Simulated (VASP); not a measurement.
# TaRu (Pm-3m) in VASP: further runs

Runs on TaRu. Level: r2SCAN. Tasks: single point.

All numbers are computed with VASP 6.6.1; they aren't measurements. Logs are shortened: lines on timing, memory, paths and dates and some standing lists are left out, and cuts for length are marked.

**1. The cell of the first run**

Symmetry: Pm-3m, No. 221, cubic system. Conventional cell: a = 3.187 Å, b = 3.187 Å, c = 3.187 Å, α = 90.00°, β = 90.00°, γ = 90.00°. Ta (site symmetry m-3m) has 8 Ru at 2.76 Å and 6 Ta at 3.19 Å within 3.6 Å. Ru (site symmetry m-3m) has 8 Ta at 2.76 Å and 6 Ru at 3.19 Å within 3.6 Å.

**2. Single point, r2SCAN**

Contents of POSCAR:

```
TaRu
1.0
    3.1870000000      0.0000000000      0.0000000000
    0.0000000000      3.1870000000      0.0000000000
    0.0000000000      0.0000000000      3.1870000000
Ta Ru
1 1
Direct
    0.5000000000      0.5000000000      0.5000000000
    0.0000000000      0.0000000000      0.0000000000
```

Contents of INCAR.step1:

```
SYSTEM = TaRu
ALGO = Normal
EDIFF = 1E-4
ENCUT = 520
GGA = PE
ISMEAR = 0
LASPH = .TRUE.
LCHARG = .FALSE.
LREAL = .FALSE.
LWAVE = .TRUE.
NBANDS = 20
NELM = 80
PREC = Accurate
SIGMA = 0.15
```

Contents of INCAR.step2:

```
SYSTEM = TaRu
ALGO = Normal
EDIFF = 1E-7
ENCUT = 520
ISIF = 2
ISMEAR = 0
ISTART = 1
LASPH = .TRUE.
LCHARG = .FALSE.
LMIXTAU = .TRUE.
LREAL = .FALSE.
LWAVE = .FALSE.
METAGGA = R2SCAN
NBANDS = 20
NELM = 80
PREC = Accurate
SIGMA = 0.15
```

Contents of KPOINTS:

```
k-points
0
G
  16 16 16
  0 0 0
```

Potentials or basis: VASP PAW PBE potentials, release 64 (Ta_pv, Ru_pv).

On the command line:

```sh
cat potpaw_PBE.64/Ta_pv/POTCAR potpaw_PBE.64/Ru_pv/POTCAR > POTCAR
cp INCAR.step1 INCAR
mpirun -np 1 vasp_std > vasp.out
cp INCAR.step2 INCAR
mpirun -np 1 vasp_std > vasp.out
```

OUTCAR:

```text
SYSTEM = TaRu
   EDIFF = 1E-7
   ENCUT = 520
   ISIF = 2
   ISMEAR = 0
   ISTART = 1
   LASPH = .TRUE.
   LREAL = .FALSE.
   METAGGA = R2SCAN
   NELM = 80
   PREC = Accurate

 ion  position               nearest neighbor table
   1  0.500  0.500  0.500-   2 2.76   2 2.76   2 2.76   2 2.76   2 2.76   2 2.76   2 2.76   2 2.76

   2  0.000  0.000  0.000-   1 2.76   1 2.76   1 2.76   1 2.76   1 2.76   1 2.76   1 2.76   1 2.76

  LATTYP: Found a simple cubic cell.
 ALAT       =     3.1870000000

  Lattice vectors:

 A1 = (   3.1870000000,   0.0000000000,   0.0000000000)
 A2 = (   0.0000000000,   3.1870000000,   0.0000000000)
 A3 = (   0.0000000000,   0.0000000000,   3.1870000000)

Analysis of symmetry for initial positions (statically):
=====================================================================
 Subroutine PRICEL returns:
 Original cell was already a primitive cell.

 Routine SETGRP: Setting up the symmetry group for a
 simple cubic supercell.

 Subroutine GETGRP returns: Found 48 space group operations
 (whereof 48 operations were pure point group operations)
 out of a pool of 48 trial point group operations.

The static configuration has the point symmetry O_h .

Analysis of symmetry for dynamics (positions and initial velocities):
=====================================================================
 Subroutine PRICEL returns:
 Original cell was already a primitive cell.

 Routine SETGRP: Setting up the symmetry group for a
 simple cubic supercell.

 Subroutine GETGRP returns: Found 48 space group operations
 (whereof 48 operations were pure point group operations)
 out of a pool of 48 trial point group operations.

The dynamic configuration has the point symmetry O_h .

 Subroutine INISYM returns: Found 48 space group operations
 (whereof 48 operations are pure point group operations),
 and found     1 'primitive' translations

----------------------------------------------------------------------------------------

                                     Primitive cell

  volume of cell :      32.3703

  direct lattice vectors                    reciprocal lattice vectors
     3.187000000  0.000000000  0.000000000     0.313774710  0.000000000  0.000000000
     0.000000000  3.187000000  0.000000000     0.000000000  0.313774710  0.000000000
     0.000000000  0.000000000  3.187000000     0.000000000  0.000000000  0.313774710

  length of vectors
[... 72 lines left out ...]
 SYSTEM =  TaRu
   PREC   = accura    normal or accurate (medium, high low for compatibility)
   ISTART =      1    job   : 0-new  1-cont  2-samecut
   ICHARG =      0    charge: 1-file 2-atom 10-const
   ISPIN  =      1    spin polarized calculation?
   LNONCOLLINEAR =      F non collinear calculations
   LSORBIT =      F    spin-orbit coupling
   LASPH  =      T    aspherical Exc in radial PAW
   ENCUT  =  520.0 eV  38.22 Ry    6.18 a.u.   5.93  5.93  5.93*2*pi/ulx,y,z
   NELM   =     80;   NELMIN=  2; NELMDL=  0     # of ELM steps
   EDIFF  = 0.1E-06   stopping-criterion for ELM
   LREAL  =      F    real-space projection
   EDIFFG = 0.1E-05   stopping-criterion for IOM
   NSW    =      0    number of steps for IOM
   IBRION =     -1    ionic relax: 0-MD 1-quasi-New 2-CG
   NFREE  =      0    steps in history (QN), initial steepest desc. (CG)
   ISIF   =      2    stress and relaxation
   ISYM   =      2    0-nonsym 1-usesym 2-fastsym
   POTIM  = 0.5000    time-step for ionic-motion
   TEBEG  =    0.0;   TEEND  =   0.0 temperature during run
   PSTRESS=    0.0 pullay stress
   NELECT =      25.0000    total number of electrons
   NUPDOWN=      -1.0000    fix difference up-down
   EMIN   =  10.00;   EMAX   =-10.00  energy-range for DOS
   EFERMI =   0.00;   METHOD = LEGACY
   ISMEAR =     0;   SIGMA  =   0.15  broadening in eV -4-tet -1-fermi 0-gaus
   EFERMI_NEDOS =   21; number of points for ismear=-14 and -15
   IALGO  =     38    algorithm
   IMIX   =      4    mixing-type and parameters
     AMIX     =   0.40;   BMIX     =  1.00
     AMIX_MAG =   1.60;   BMIX_MAG =  1.00
  volume/ion in A,a.u.               =      16.19       109.22
  Fermi-wavevector in a.u.,A,eV,Ry     =   1.502010  2.838387 30.695199  2.256033
  Thomas-Fermi vector in A             =   2.613306
   LORBIT       =      0    0 simple, 1 ext, 2 COOP (PROOUT), +10 PAW based schemes
   METAGGA = R2SCAN    functional components
   LHFCALC =     F    Hartree Fock is set to
   AEXX    =    0.0000 exact exchange contribution
   IVDW    =     0    specifies the selected vdW correction
   LEPSILON=     F    determine dielectric tensor
   LRPA    =     F    only Hartree local field effects (RPA)
 non-spin polarized calculation
 Gauss-broadening in eV      SIGMA  =   0.15
  energy-cutoff  :      520.00
  volume of cell :       32.37
 maximum number of plane-waves:       912
 NGX is ok and might be reduce to    24
   NGX = 11   NGY = 11   NGZ = 11

 number of electron      24.9999993 magnetization

 Free energy of the ion-electron system (eV)
  ---------------------------------------------------
  ext. energy  EPLUGINS =         0.00000000
  ---------------------------------------------------
  free energy    TOTEN  =       -74.62621367 eV

  energy without entropy =      -74.59008416  energy(sigma->0) =      -74.60814891

 E-fermi :   9.2890     XC(G=0): -14.3367

 val. band max:        9.2786113899   @ k =   0.5000   0.2500   0.0000
 cond. band min:       9.2898090312   @ k =   0.5000   0.4375   0.0625
 fundamental gap:      0.0111976413
 Fermi energy:         9.2889775924

 k-point     1 :       0.0000    0.0000    0.0000
  band No.  band energies     occupation
      1     -35.3649      2.00000
      2     -35.3649      2.00000
      3     -35.3649      2.00000
      4     -27.1212      2.00000
      5     -27.1212      2.00000
      6     -27.1212      2.00000
[... 541 lines left out ...]
     19      17.6708      0.00000
     20      19.2416      0.00000

 [... further k-points ...]
[... 5 lines left out ...]
  --------------------------------------------------------------------------------------
  -------------------------------------------------------------------------------------
  Total       -1.3385655     -1.3385655     -1.3385655      0.0000000      0.0000000     -0.0000000
  in kB      -66.2527681    -66.2527681    -66.2527681      0.0000000      0.0000000     -0.0000000
  external PRESSURE =     -66.2527681 kB  Pullay stress =       0.0000000 kB

 VOLUME and BASIS-vectors are now :
 -----------------------------------------------------------------------------
  energy-cutoff  :      520.00
  volume of cell :       32.37
      direct lattice vectors                 reciprocal lattice vectors
     3.187000000  0.000000000  0.000000000     0.313774710  0.000000000  0.000000000
     0.000000000  3.187000000  0.000000000     0.000000000  0.313774710  0.000000000
     0.000000000  0.000000000  3.187000000     0.000000000  0.000000000  0.313774710

 POSITION                                       TOTAL-FORCE (eV/Angst)
 -----------------------------------------------------------------------------------
      1.59350      1.59350      1.59350         0.000000      0.000000      0.000000
      0.00000      0.00000      0.00000         0.000000      0.000000      0.000000
 -----------------------------------------------------------------------------------
    total drift:                                0.000000      0.000000     -0.000000

  FREE ENERGIE OF THE ION-ELECTRON SYSTEM (eV)
  ---------------------------------------------------
  free  energy   TOTEN  =       -74.6262136669 eV

  energy  without entropy=      -74.5900841571  energy(sigma->0) =      -74.60814891
```

Wall time 4.1 min (1 thread of AMD EPYC 7R13 (Zen 3), shared host); peak memory 0.2 GiB.

What came out:

```
Free energy : -74.6262 eV
Pressure    : -6.6 GPa
```

Caveat: the PAW data sets were made with another functional, which shifts forces and pressure a little; spin-orbit coupling is left out, which moves the levels of the heavy elements.

**3. Single point, r2SCAN**

POSCAR is that of step 2.

Contents of INCAR.step1:

```
PREC = Accurate
ENCUT = 520
ISMEAR = 0
SIGMA = 0.15
LREAL = False
LASPH = True
NELM = 100
NBANDS = 20
GGA = PE
ALGO = Normal
EDIFF = 1E-4
LWAVE = True
LCHARG = False
```

Contents of INCAR.step2:

```
PREC = Accurate
ENCUT = 520
EDIFF = 1E-6
ISMEAR = 0
SIGMA = 0.15
LREAL = False
LASPH = True
NELM = 100
ALGO = Normal
ISIF = 2
LWAVE = False
LCHARG = False
METAGGA = R2SCAN
LMIXTAU = True
NBANDS = 20
ISTART = 1
```

Contents of KPOINTS:

```
regular mesh
0
Gamma
  16 16 16
```

Potentials or basis: VASP PAW PBE potentials, release 64 (Ta_pv, Ru_pv).

On the command line:

```sh
cat potpaw_PBE.64/Ta_pv/POTCAR potpaw_PBE.64/Ru_pv/POTCAR > POTCAR
cp INCAR.step1 INCAR
mpirun -np 1 vasp_std > vasp.out
cp INCAR.step2 INCAR
mpirun -np 1 vasp_std > vasp.out
```

Wall time 2.1 min (1 thread of Intel Xeon Platinum 8488C (Sapphire Rapids), shared host); peak memory 0.22 GiB.

The run converged. Its results:

```yaml
Free_energy: -74.6262 eV
Pressure: -6.6 GPa
```

Levels at points of the mesh, in eV from the Fermi level:
| k point | band 8 | band 9 | band 10 | band 11 | band 12 | band 13 | band 14 | band 15 | band 16 | band 17 |
| --- | --- | --- | --- | --- | --- | --- | --- | --- | --- | --- |
| (0.00, 0.00, 0.00) | -6.13 | -6.13 | -2.55 | -2.55 | -2.55 | 1.05 | 1.05 | 4.07 | 4.07 | 4.07 |
| (0.50, 0.00, 0.00) | -5.07 | -4.01 | -2.61 | -2.61 | -2.45 | -1.58 | -0.05 | -0.05 | 0.79 | 2.34 |
| (0.50, 0.50, 0.00) | -6.20 | -4.30 | -4.30 | -0.36 | 0.10 | 0.28 | 0.28 | 1.62 | 4.18 | 4.32 |
| (0.50, 0.50, 0.50) | -4.09 | -4.09 | -3.13 | -3.13 | -3.13 | -0.28 | -0.28 | 4.36 | 4.36 | 7.40 |

Caveat: the PAW data sets were made with another functional, which shifts forces and pressure a little; spin-orbit coupling is left out, which moves the levels of the heavy elements.
